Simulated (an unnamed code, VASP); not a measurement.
# Cross-check of Si (Fd-3m) between VASP and the unnamed code

One calculation is typed for both programs; each brings its own data sets. How far apart do they land? Of the first pair: The structure shown is the start of the unnamed-code relaxation below; VASP solves that cell, so the two are compared at the walk's first step.

Program: the unnamed code. Level of theory: plane waves, with VASP 6.6.1 beside it; LDA. Results are calculated unless marked as measured.

**1. Set-up**

The cell holds 64 atoms: 64 Si. Cell: a = 10.804 Å, b = 10.804 Å, c = 10.804 Å, α = 90.0°, β = 90.0°, γ = 90.0°.

**2. The unnamed code: relaxation, LDA**

The unnamed code runs on its default PAW (the set named soft_2) files.

The two programs are compared at the cell with which this relaxation starts, whose forces are those of its first step.

input.yaml

```yaml
crystal:
  lattice:
    - [10.80396092, 0.0, 0.0]
    - [0.0, 10.80396092, 0.0]
    - [0.0, 0.0, 10.80396092]
  atoms:
    - { symbol: Si, position: [0.0, 0.0, 0.25] }
    - { symbol: Si, position: [0.0, 0.25, 0.0] }
    - { symbol: Si, position: [0.25, 0.0, 0.0] }
    - { symbol: Si, position: [0.25, 0.25, 0.25] }
    - { symbol: Si, position: [0.125, 0.125, 0.375] }
    - { symbol: Si, position: [0.125, 0.375, 0.125] }
    - { symbol: Si, position: [0.375, 0.125, 0.125] }
    - { symbol: Si, position: [0.375, 0.375, 0.375] }
    - { symbol: Si, position: [0.0, 0.0, 0.75] }
    - { symbol: Si, position: [0.0, 0.25, 0.5] }
    - { symbol: Si, position: [0.25, 0.0, 0.5] }
    - { symbol: Si, position: [0.25, 0.25, 0.75] }
    - { symbol: Si, position: [0.125, 0.125, 0.875] }
    - { symbol: Si, position: [0.125, 0.375, 0.625] }
    - { symbol: Si, position: [0.375, 0.125, 0.625] }
    - { symbol: Si, position: [0.375, 0.375, 0.875] }
    - { symbol: Si, position: [0.0, 0.5, 0.25] }
    - { symbol: Si, position: [0.0, 0.75, 0.0] }
    - { symbol: Si, position: [0.25, 0.5, 0.0] }
    - { symbol: Si, position: [0.25, 0.75, 0.25] }
    - { symbol: Si, position: [0.125, 0.625, 0.375] }
    - { symbol: Si, position: [0.125, 0.875, 0.125] }
    - { symbol: Si, position: [0.375, 0.625, 0.125] }
    - { symbol: Si, position: [0.375, 0.875, 0.375] }
    - { symbol: Si, position: [0.0, 0.5, 0.75] }
    - { symbol: Si, position: [0.0, 0.75, 0.5] }
    - { symbol: Si, position: [0.25, 0.5, 0.5] }
    - { symbol: Si, position: [0.25, 0.75, 0.75] }
    - { symbol: Si, position: [0.125, 0.625, 0.875] }
    - { symbol: Si, position: [0.125, 0.875, 0.625] }
    - { symbol: Si, position: [0.375, 0.625, 0.625] }
    - { symbol: Si, position: [0.375, 0.875, 0.875] }
    - { symbol: Si, position: [0.5, 0.0, 0.25] }
    - { symbol: Si, position: [0.5, 0.25, 0.0] }
    - { symbol: Si, position: [0.75, 0.0, 0.0] }
    - { symbol: Si, position: [0.75, 0.25, 0.25] }
    - { symbol: Si, position: [0.625, 0.125, 0.375] }
    - { symbol: Si, position: [0.625, 0.375, 0.125] }
    - { symbol: Si, position: [0.875, 0.125, 0.125] }
    - { symbol: Si, position: [0.875, 0.375, 0.375] }
    - { symbol: Si, position: [0.5, 0.0, 0.75] }
    - { symbol: Si, position: [0.5, 0.25, 0.5] }
    - { symbol: Si, position: [0.75, 0.0, 0.5] }
    - { symbol: Si, position: [0.75, 0.25, 0.75] }
    - { symbol: Si, position: [0.625, 0.125, 0.875] }
    - { symbol: Si, position: [0.625, 0.375, 0.625] }
    - { symbol: Si, position: [0.875, 0.125, 0.625] }
    - { symbol: Si, position: [0.875, 0.375, 0.875] }
    - { symbol: Si, position: [0.5, 0.5, 0.25] }
    - { symbol: Si, position: [0.5, 0.75, 0.0] }
    - { symbol: Si, position: [0.75, 0.5, 0.0] }
    - { symbol: Si, position: [0.75, 0.75, 0.25] }
    - { symbol: Si, position: [0.625, 0.625, 0.375] }
    - { symbol: Si, position: [0.625, 0.875, 0.125] }
    - { symbol: Si, position: [0.875, 0.625, 0.125] }
    - { symbol: Si, position: [0.875, 0.875, 0.375] }
    - { symbol: Si, position: [0.5, 0.5, 0.75] }
    - { symbol: Si, position: [0.5, 0.75, 0.5] }
    - { symbol: Si, position: [0.75, 0.5, 0.5] }
    - { symbol: Si, position: [0.75, 0.75, 0.75] }
    - { symbol: Si, position: [0.625, 0.625, 0.875] }
    - { symbol: Si, position: [0.625, 0.875, 0.625] }
    - { symbol: Si, position: [0.875, 0.625, 0.625] }
    - { symbol: Si, position: [0.875, 0.875, 0.875] }
basis:
  ecutwfc: 420.0
  ecutrho_ratio: 4
  xc_grid: 2
  fft_grid_basis: typed
  precision: f64
kpoints:
  mp_grid: { grid: [1, 1, 1], shift: [0.25, 0.25, 0.25] }
hamiltonian:
  xc: lda
  pseudopotentials: { kind: paw }
scf:
  max_iter: 120
  self_checks: high
  occupations: { method: fixed }
relax:
  f_tol: 0.02
  max_steps: 80
checkpoint:
  write: "../host.relax.run"
  compress: false
  write_wavefunctions: true
  write_every: 100000
```

On the command line:

```sh
dft run input.yaml --threads 2 --pin off --max-ram 4710MiB --backend cpu --events-out ev --progress --plain --runs-dir out
```

Numbers of over 12 decimals in the logs are rounded to 6 here.

Output:

```text
Engine: dft, aarch64-unknown-linux-gnu
Pseudopotentials: kind: paw
Pseudopotential: Si, paw, valence charge 4, recommended cutoff 420 eV (normal), Si.paw
Functional definition: SPW92
  exchange = slater_x
  correlation = pw_c
Crystal: 64 atoms, lattice volume = 1261.099 Å³
Basis set: ecut = 420 eV, 24573 PW (Γ), exchange–correlation on 150×150×150 points (8 copies of the dense FFT grid, shifted against one another)
Bands: 192, of which v1, the nominal top of the filled ones, is band 128 counted from 1 (127 counted from 0)
Symmetry: 384 space group operations
k-points: 1
Non-local potential: Si, projectors of the file, l = 0: 2, l = 1: 2, l = 2: 2
PAW form: soft (Blöchl's): semilocal exchange-correlation on the pseudo side does not see the compensation charge
PAW frozen core: Si, regenerated for the run's functional, and the local potential with it (the file was generated under x = pbe(κ = 0.804, μ = 0.219515), c = pbe(β = 0.066725))
PAW one-centre angular grid: Si, 110 points (default); XC on 64 Gauss nodes
Initial density: superposition of atomic densities (neutral atoms: chi_scale 0, normalization atom), corrected by the library's trained network
Initial wavefunctions: pseudopotential atomic-orbital guess
Functional: x = slater, c = lda
SCF iter   1: F=—  HF=-38953.428684 eV  |F-HF|=—  |Δ(HF+E_count)|=         —  Δρ=4.92e-3  dr2=1.97e-1  ethr=1.77e-3  ⟨swp⟩=5.0  Hψ=667  notcnv=0  defer=61
preconditioner: auto → Resta (q_TF=auto, 2.092 Å⁻¹)  ε∞=5.5  [insulator: Δε(μ)=1.071 eV  Ē_g=7.893 eV  n_scr=178 (ndim 8)  ℏωp=16.7 eV  f_vac=0.000  ε∞_Penn≈5.5]
SCF iter   2: F=—  HF=-38953.397606 eV  |F-HF|=—  |Δ(HF+E_count)|=   3.11e-2  Δρ=2.77e-3  dr2=6.45e-2  ethr=7.68e-5  ⟨swp⟩=1.0  Hψ=200  notcnv=0  defer=61
SCF iter   3: F=—  HF=-38953.382826 eV  |F-HF|=—  |Δ(HF+E_count)|=   1.48e-2  Δρ=1.55e-4  dr2=3.74e-4  ethr=2.52e-5  ⟨swp⟩=3.0  Hψ=265  notcnv=0  defer=61
SCF iter   4: F=—  HF=-38953.382823 eV  |F-HF|=—  |Δ(HF+E_count)|=   2.73e-6  Δρ=3.41e-5  dr2=1.44e-5  ethr=1.46e-7  ⟨swp⟩=2.0  Hψ=262  notcnv=0  defer=61
iter 5 did not close the SCF: its close was put off for the readings that it lacked (scf_convergence_deferred on its scf_iter line)
SCF iter   5: F=-38953.382827 eV  HF=-38953.382827 eV  |F-HF|=2.30e-7  |Δ(HF+E_count)|=   4.05e-6  Δρ=9.23e-6  dr2=8.36e-7  ethr=5.63e-9  ⟨swp⟩=2.0  Hψ=232  notcnv=0  defer=61
SCF iter   6: F=-38953.382827 eV  HF=-38953.382827 eV  |F-HF|=1.19e-9  |Δ(HF+E_count)|=   2.76e-7  Δρ=9.68e-7  dr2=9.18e-9  ethr=3.27e-10  ⟨swp⟩=1.0  Hψ=458  notcnv=0
SCF 1 converged in 6 iterations: F = -38953.382827 eV  dr2 = 9.18e-9
  greatest PAW one-centre occupation: 0.641 electrons in one spin orbital (limit 2), on the Si atom at site 63 (counted from 0), in its partial waves of l = 0
relax step   1: F+E_penalty+E_count = -38953.38282740 eV  Δ(F+E_penalty+E_count) = +0.000e0 eV  max|allowed force component| = 2.306e-2 eV/Å  Δτ_max = 0.0000 Å  (6 SCF iters, dr2 threshold 1.00e-5 eV, accepted)
Initial density: handed on by an earlier stage of this run
Initial wavefunctions: those handed on with the density
iter 1 solved again at ethr=1.64e-8 eV; its pass at ethr=3.10e-3 eV (dr2=4.19e-5 eV) is discarded
SCF iter   1: F=—  HF=-38953.384641 eV  |F-HF|=—  |Δ(HF+E_count)|=         —  Δρ=8.65e-5  dr2=6.67e-5  ethr=1.64e-8  ⟨swp⟩=3.0  Hψ=669  notcnv=0  defer=59
preconditioner: auto → Resta (q_TF=auto, 2.092 Å⁻¹)  ε∞=5.5  [insulator: Δε(μ)=1.056 eV  Ē_g=7.872 eV  n_scr=178 (ndim 8)  ℏωp=16.7 eV  f_vac=0.000  ε∞_Penn≈5.5]
SCF iter   2: F=—  HF=-38953.384629 eV  |F-HF|=—  |Δ(HF+E_count)|=   1.21e-5  Δρ=4.73e-5  dr2=1.95e-5  ethr=1.64e-8  ⟨swp⟩=1.0  Hψ=134  notcnv=0  defer=59
SCF iter   3: F=—  HF=-38953.384625 eV  |F-HF|=—  |Δ(HF+E_count)|=   4.21e-6  Δρ=2.77e-6  dr2=1.00e-7  ethr=7.60e-9  ⟨swp⟩=2.0  Hψ=202  notcnv=0  defer=58
SCF iter   4: F=-38953.384625 eV  HF=-38953.384625 eV  |F-HF|=5.38e-10  |Δ(HF+E_count)|=   1.95e-8  Δρ=4.40e-7  dr2=3.12e-9  ethr=3.91e-11  ⟨swp⟩=4.0  Hψ=546  notcnv=0
SCF 2 converged in 4 iterations: F = -38953.384625 eV  dr2 = 3.12e-9
relax step   2: F+E_penalty+E_count = -38953.38462453 eV  Δ(F+E_penalty+E_count) = -1.797e-3 eV  max|allowed force component| = 6.580e-3 eV/Å  Δτ_max = 0.0011 Å  (4 SCF iters, accepted)
NSCF: frozen V_eff on 1 k-points
the search or the solves at the SCF's close may have found levels that the self-consistency loop had missed (the run counts none). By its estimate they hold under 1e-12 electrons; where the run keeps them, the occupations were computed again with them
the band table was solved once a step of the walk had ended and its energy, with any forces and stress, was formed, with the checks that follow a solve (1068 applications of the Hamiltonian). They found nothing against the state; the energy, forces and stress were not computed again (output.eigenvalues in the input reference)
SCF converged after 4 iterations
[...]
atom  37  Si     0.00657999     0.00657999     0.00657999
  atom  38  Si     0.00657999     0.00657999     0.00657999
  atom  39  Si     0.00657999     0.00657999     0.00657999
  atom  40  Si     0.00657999     0.00657999     0.00657999
  atom  41  Si    -0.00657999    -0.00657999    -0.00657999
  atom  42  Si    -0.00657999    -0.00657999    -0.00657999
  atom  43  Si    -0.00657999    -0.00657999    -0.00657999
  atom  44  Si    -0.00657999    -0.00657999    -0.00657999
  atom  45  Si     0.00657999     0.00657999     0.00657999
  atom  46  Si     0.00657999     0.00657999     0.00657999
  atom  47  Si     0.00657999     0.00657999     0.00657999
  atom  48  Si     0.00657999     0.00657999     0.00657999
  atom  49  Si    -0.00657999    -0.00657999    -0.00657999
  atom  50  Si    -0.00657999    -0.00657999    -0.00657999
  atom  51  Si    -0.00657999    -0.00657999    -0.00657999
  atom  52  Si    -0.00657999    -0.00657999    -0.00657999
  atom  53  Si     0.00657999     0.00657999     0.00657999
  atom  54  Si     0.00657999     0.00657999     0.00657999
  atom  55  Si     0.00657999     0.00657999     0.00657999
  atom  56  Si     0.00657999     0.00657999     0.00657999
  atom  57  Si    -0.00657999    -0.00657999    -0.00657999
  atom  58  Si    -0.00657999    -0.00657999    -0.00657999
  atom  59  Si    -0.00657999    -0.00657999    -0.00657999
  atom  60  Si    -0.00657999    -0.00657999    -0.00657999
  atom  61  Si     0.00657999     0.00657999     0.00657999
  atom  62  Si     0.00657999     0.00657999     0.00657999
  atom  63  Si     0.00657999     0.00657999     0.00657999
  atom  64  Si     0.00657999     0.00657999     0.00657999
  max |Σ_I F_I| component: 2.39e-16 eV/Å
--- Band table (eV) ---
  k-point 0: bands = [... 124 lower, 5.4342, 5.4342, 5.9222, 5.9222, 6.9777, 6.9777, 6.9777, 7.4650, ... 60 higher]
--- Relaxed structure (2 steps of the walk, 2 accepted, 0 SCFs on fresh bases) ---
  F+E_penalty+E_count = -38953.38462453 eV   max|allowed force component| = 6.580e-3 eV/Å
  atoms:
    - { symbol: Si, position: [-5.849171395969086e-5, -5.849171395969084e-5, 0.249942] }
    - { symbol: Si, position: [-5.849171395969085e-5, 0.249942, -5.849171395969085e-5] }
    - { symbol: Si, position: [0.249942, -5.849171395969084e-5, -5.849171395969085e-5] }
    - { symbol: Si, position: [0.249942, 0.249942, 0.249942] }
    - { symbol: Si, position: [0.125058, 0.125058, 0.375058] }
    - { symbol: Si, position: [0.125058, 0.375058, 0.125058] }
    - { symbol: Si, position: [0.375058, 0.125058, 0.125058] }
    - { symbol: Si, position: [0.375058, 0.375058, 0.375058] }
    - { symbol: Si, position: [-5.849171395969086e-5, -5.849171395969082e-5, 0.749942] }
    - { symbol: Si, position: [-5.849171395969086e-5, 0.249942, 0.499942] }
    - { symbol: Si, position: [0.249942, -5.849171395969084e-5, 0.499942] }
    - { symbol: Si, position: [0.249942, 0.249942, 0.749942] }
    - { symbol: Si, position: [0.125058, 0.125058, 0.875058] }
    - { symbol: Si, position: [0.125058, 0.375058, 0.625058] }
    - { symbol: Si, position: [0.375058, 0.125058, 0.625058] }
    - { symbol: Si, position: [0.375058, 0.375058, 0.875058] }
    - { symbol: Si, position: [-5.849171395969085e-5, 0.499942, 0.249942] }
    - { symbol: Si, position: [-5.849171395969085e-5, 0.749942, -5.849171395969085e-5] }
    - { symbol: Si, position: [0.249942, 0.499942, -5.849171395969086e-5] }
    - { symbol: Si, position: [0.249942, 0.749942, 0.249942] }
    - { symbol: Si, position: [0.125058, 0.625058, 0.375058] }
    - { symbol: Si, position: [0.125058, 0.875058, 0.125058] }
    - { symbol: Si, position: [0.375058, 0.625058, 0.125058] }
    - { symbol: Si, position: [0.375058, 0.875058, 0.375058] }
[...]
- { symbol: Si, position: [0.499942, 0.499942, 0.749942] }
    - { symbol: Si, position: [0.499942, 0.749942, 0.499942] }
    - { symbol: Si, position: [0.749942, 0.499942, 0.499942] }
    - { symbol: Si, position: [0.749942, 0.749942, 0.749942] }
    - { symbol: Si, position: [0.625058, 0.625058, 0.875058] }
    - { symbol: Si, position: [0.625058, 0.875058, 0.625058] }
    - { symbol: Si, position: [0.875058, 0.625058, 0.625058] }
    - { symbol: Si, position: [0.875058, 0.875058, 0.875058] }
```

The job ended after 17 s (2 threads of Arm Neoverse V2, shared host; peak memory 1.6 GiB).

**3. VASP: single point, LDA, start cell, pair 1**

The same cell, functional (in two slightly different forms) and mesh now go to VASP, with its own data sets.

Lines of VASP's logs that name or quote its potential files are left out.

INCAR

```
SYSTEM = Si
PREC = Accurate
ENCUT = 400
EDIFF = 1E-06
NELM = 120
ISMEAR = 0
SIGMA = 0.01
LREAL = Auto
ALGO = Normal
GGA = PW92
NBANDS = 176
LORBIT = 11
LWAVE = .FALSE.
LCHARG = .FALSE.
ISIF = 2
ISYM = 2
LASPH = .TRUE.
GGA_COMPAT = .FALSE.
EFERMI = MIDGAP
NCORE = 2
```

POSCAR

```
Si
1.0
   10.8039609200      0.0000000000      0.0000000000
    0.0000000000     10.8039609200      0.0000000000
    0.0000000000      0.0000000000     10.8039609200
Si
64
Direct
    0.9999999975      0.0000000100      0.2499999849
    0.9999999975      0.2500000100      0.9999999849
    0.2499999975      0.0000000100      0.9999999849
    0.2499999975      0.2500000100      0.2499999849
    0.1249999975      0.1250000100      0.3749999849
    0.1249999975      0.3750000100      0.1249999849
    0.3749999975      0.1250000100      0.1249999849
    0.3749999975      0.3750000100      0.3749999849
    0.9999999975      0.0000000100      0.7499999849
    0.9999999975      0.2500000100      0.4999999849
    0.2499999975      0.0000000100      0.4999999849
    0.2499999975      0.2500000100      0.7499999849
    0.1249999975      0.1250000100      0.8749999849
    0.1249999975      0.3750000100      0.6249999849
    0.3749999975      0.1250000100      0.6249999849
    0.3749999975      0.3750000100      0.8749999849
    0.9999999975      0.5000000100      0.2499999849
    0.9999999975      0.7500000100      0.9999999849
    0.2499999975      0.5000000100      0.9999999849
    0.2499999975      0.7500000100      0.2499999849
    0.1249999975      0.6250000100      0.3749999849
    0.1249999975      0.8750000100      0.1249999849
    0.3749999975      0.6250000100      0.1249999849
    0.3749999975      0.8750000100      0.3749999849
    0.9999999975      0.5000000100      0.7499999849
    0.9999999975      0.7500000100      0.4999999849
    0.2499999975      0.5000000100      0.4999999849
    0.2499999975      0.7500000100      0.7499999849
    0.1249999975      0.6250000100      0.8749999849
    0.1249999975      0.8750000100      0.6249999849
    0.3749999975      0.6250000100      0.6249999849
    0.3749999975      0.8750000100      0.8749999849
    0.4999999975      0.0000000100      0.2499999849
    0.4999999975      0.2500000100      0.9999999849
    0.7499999975      0.0000000100      0.9999999849
    0.7499999975      0.2500000100      0.2499999849
    0.6249999975      0.1250000100      0.3749999849
    0.6249999975      0.3750000100      0.1249999849
    0.8749999975      0.1250000100      0.1249999849
    0.8749999975      0.3750000100      0.3749999849
    0.4999999975      0.0000000100      0.7499999849
    0.4999999975      0.2500000100      0.4999999849
    0.7499999975      0.0000000100      0.4999999849
    0.7499999975      0.2500000100      0.7499999849
    0.6249999975      0.1250000100      0.8749999849
    0.6249999975      0.3750000100      0.6249999849
    0.8749999975      0.1250000100      0.6249999849
    0.8749999975      0.3750000100      0.8749999849
    0.4999999975      0.5000000100      0.2499999849
    0.4999999975      0.7500000100      0.9999999849
    0.7499999975      0.5000000100      0.9999999849
    0.7499999975      0.7500000100      0.2499999849
    0.6249999975      0.6250000100      0.3749999849
    0.6249999975      0.8750000100      0.1249999849
    0.8749999975      0.6250000100      0.1249999849
    0.8749999975      0.8750000100      0.3749999849
    0.4999999975      0.5000000100      0.7499999849
    0.4999999975      0.7500000100      0.4999999849
    0.7499999975      0.5000000100      0.4999999849
    0.7499999975      0.7500000100      0.7499999849
    0.6249999975      0.6250000100      0.8749999849
    0.6249999975      0.8750000100      0.6249999849
    0.8749999975      0.6250000100      0.6249999849
    0.8749999975      0.8750000100      0.8749999849
```

KPOINTS

```
Points of the shifted mesh
1
Reciprocal
 0.2500000000  0.2500000000  0.2500000000 1
```

The projector-augmented-wave data sets are Si (LDA family, release 64).

On the command line:

```sh
mpirun -np 8 vasp_std
```

Output:

```text
[banner, memory and clock lines left out]
running    8 mpi-ranks, on    1 nodes
[...]
|                                                                             |
|               ----> ADVICE to this user running VASP <----                  |
|                                                                             |
|     You enforced a specific xc type in the INCAR file but a different       |
|     [... a line on the potential file left out ...]
|     I HOPE YOU KNOW WHAT YOU ARE DOING!                                     |
|                                                                             |

 LDA part: xc-table for (Slater(with rela. corr.)+PW92), standard interpolation
 POSCAR, INCAR and KPOINTS ok, starting setup
[...]
entering main loop
       N       E                     dE             d eps       ncg     rms          rms(c)
DAV:   1     0.525490144554E+03    0.52549E+03   -0.83209E+04   352   0.979E+02
DAV:   2    -0.330895052548E+03   -0.85639E+03   -0.80432E+03   424   0.166E+02
DAV:   3    -0.388582797668E+03   -0.57688E+02   -0.56883E+02   440   0.394E+01
DAV:   4    -0.389866027179E+03   -0.12832E+01   -0.12753E+01   424   0.726E+00
[...]
DAV:  10    -0.381192304080E+03   -0.18004E-03   -0.48369E-04   440   0.432E-02    0.248E-01
DAV:  11    -0.381192535889E+03   -0.23181E-03   -0.26434E-04   384   0.315E-02    0.456E-02
DAV:  12    -0.381192536624E+03   -0.73569E-06   -0.56483E-06   416   0.522E-03
   1 F= -.38119254E+03 E0= -.38119254E+03  d E =0.000000E+00
```

Hardware: 8 MPI ranks of Intel Xeon 6975P-C (Granite Rapids), shared host.

OUTCAR, selected parts (step 3):

```text
  Total       -0.1414444     -0.1414444     -0.1414444      0.0000000      0.0000000     -0.0000000
  in kB       -0.1796997     -0.1796997     -0.1796997      0.0000000      0.0000000     -0.0000000
  external PRESSURE =      -0.1796997 kB  Pullay stress =       0.0000000 kB

 POSITION                                       TOTAL-FORCE (eV/Angst)
 -----------------------------------------------------------------------------------
     10.80396      0.00000      2.70099        -0.000000     -0.000000     -0.000000
     10.80396      2.70099     10.80396         0.000000     -0.000000     -0.000000
      2.70099      0.00000     10.80396        -0.000000     -0.000000      0.000000
      2.70099      2.70099      2.70099        -0.000000     -0.000000     -0.000000
      1.35050      1.35050      4.05149        -0.000000     -0.000000     -0.000000
      1.35050      4.05149      1.35049        -0.000000      0.000000      0.000000
      4.05149      1.35050      1.35049        -0.000000     -0.000000      0.000000
      4.05149      4.05149      4.05149         0.000000      0.000000      0.000000
     10.80396      0.00000      8.10297        -0.000000      0.000000      0.000000
     10.80396      2.70099      5.40198        -0.000000      0.000000      0.000000
      2.70099      0.00000      5.40198        -0.000000      0.000000     -0.000000
      2.70099      2.70099      8.10297        -0.000000     -0.000000      0.000000
      1.35050      1.35050      9.45347         0.000000      0.000000     -0.000000
      1.35050      4.05149      6.75248        -0.000000     -0.000000     -0.000000
[...]
-----------------------------------------------------------------------------------
    total drift:                               -0.000141     -0.000149      0.000295

  FREE ENERGIE OF THE ION-ELECTRON SYSTEM (eV)
  ---------------------------------------------------
  free  energy   TOTEN  =      -381.1925366242 eV

  energy  without entropy=     -381.1925366242  energy(sigma->0) =     -381.19253662

[... 2 further parts left out ...]
```

The run ends at a pressure of -0.02 GPa.

[end of part 1 of 2]

[Lines on the potential files, build, host, timing and source positions are cut from VASP's logs without a mark.]

[Logs are printed without paths, hosts, clocks, repeated set-up lines and the standing remarks that a program may print on its own settings, such as how far it seeks lower states.]

[Hosts, paths, dates, database ids (printed as entryN), source tags and the programs' standing remarks are cut or masked in the printed files.]

[VASP runs that did not converge can be left out without a line of their own.]
